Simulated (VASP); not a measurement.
Write the native input for VASP 6.6.1 that does the following.

* Task: single point
* Functional: PBE
* Potentials or basis: VASP PAW PBE potentials, release 64 (Y_sv, F, O)
* Cutoff: 520 eV
* k mesh: 2 × 2 × 2
* Occupations: fermi-dirac, width 0.1 eV
* Spin: no spin polarisation
* Dipole correction: no
* Further INCAR settings: LREAL = Auto; ALGO = Fast; EDIFF = 1e-06; NBANDS = 110

The structure of Y8O8F7 (a cell with a defect) lies in POSCAR:

```
Y8O8F7
1.0
    7.6563717800     -0.0000005800     -0.0000002000
   -3.8281853900      6.6306127500      0.0000002700
   -1.9140926900      1.1051020500      6.3483850800
Y F O
8 7 8
Direct
    0.1202415989      0.3796357892      0.7252173369
    0.3805135265      0.1220381607      0.2749152771
    0.1180255003      0.8806030968      0.7166278870
    0.3777429566      0.6184975873      0.2928437524
    0.6200822026      0.3784517942      0.7266180239
    0.8796877290      0.1281159804      0.2743647588
    0.6200755796      0.8830405978      0.7158054888
    0.8810144497      0.6162224018      0.2780751305
    0.1946963491      0.3459976689      0.0993433665
    0.3082424271      0.1793210568      0.9003672495
    0.1950399261      0.7982304451      0.0896832527
    0.5886889066      0.7818084952      1.0576615662
    0.6887413337      0.3208845026      0.1043347312
    0.8183990627      0.1718443421      0.8983506900
    0.8210116768      0.7027843072      0.9040069092
    0.0561857191      0.4380269970      0.3685574935
    0.4367213968      0.0675595112      0.6338747600
    0.0488335815      0.9392721953      0.3391956740
    0.4427712859      0.5552519963      0.6456103225
    0.5670033074      0.4416393775      0.3674480935
    0.9426369446      0.0643263277      0.6264005918
    0.5643310151      0.9457360111      0.3602862505
    0.9363556694      0.5583697781      0.6490004914
```

One way to write it, as run:

INCAR

```
SYSTEM = Y8O8F7
PREC = Accurate ; ENCUT = 520
EDIFF = 1E-6 ; ISMEAR = -1
SIGMA = 0.1 ; LREAL = Auto
LASPH = .True. ; NELM = 100
ALGO = Fast ; ISIF = 2
LWAVE = .False. ; LCHARG = .True.
GGA = PE ; LELF = .True.
LVHAR = .True. ; NBANDS = 110
```

KPOINTS

```
Automatic mesh
0
Gamma
  2 2 2
  0 0 0
```

Potentials or basis: VASP PAW PBE potentials, release 64 (Y_sv, F, O).

Launch:

```console
$ cat potpaw_PBE.64/Y_sv/POTCAR potpaw_PBE.64/F/POTCAR potpaw_PBE.64/O/POTCAR > POTCAR
$ mpirun -np 1 vasp_std > vasp.out
```

It gave:

```json
{"Pressure": "0.4 GPa", "Largest force": "0.359 eV/Å", "Band gap on the k mesh": "none (metal or under the smearing width)"}
```

Caveat: the k mesh is coarse (spacing up to 0.49 Å⁻¹), so the values aren't converged; an odd number of electrons without spin polarisation forces a metal; a magnetic or distorted state may lie lower.

Wall time 22 min on 1 thread of Intel(R) Xeon(R) Platinum 8488C (Sapphire Rapids), on a shared host, peak memory 0.54 GiB.
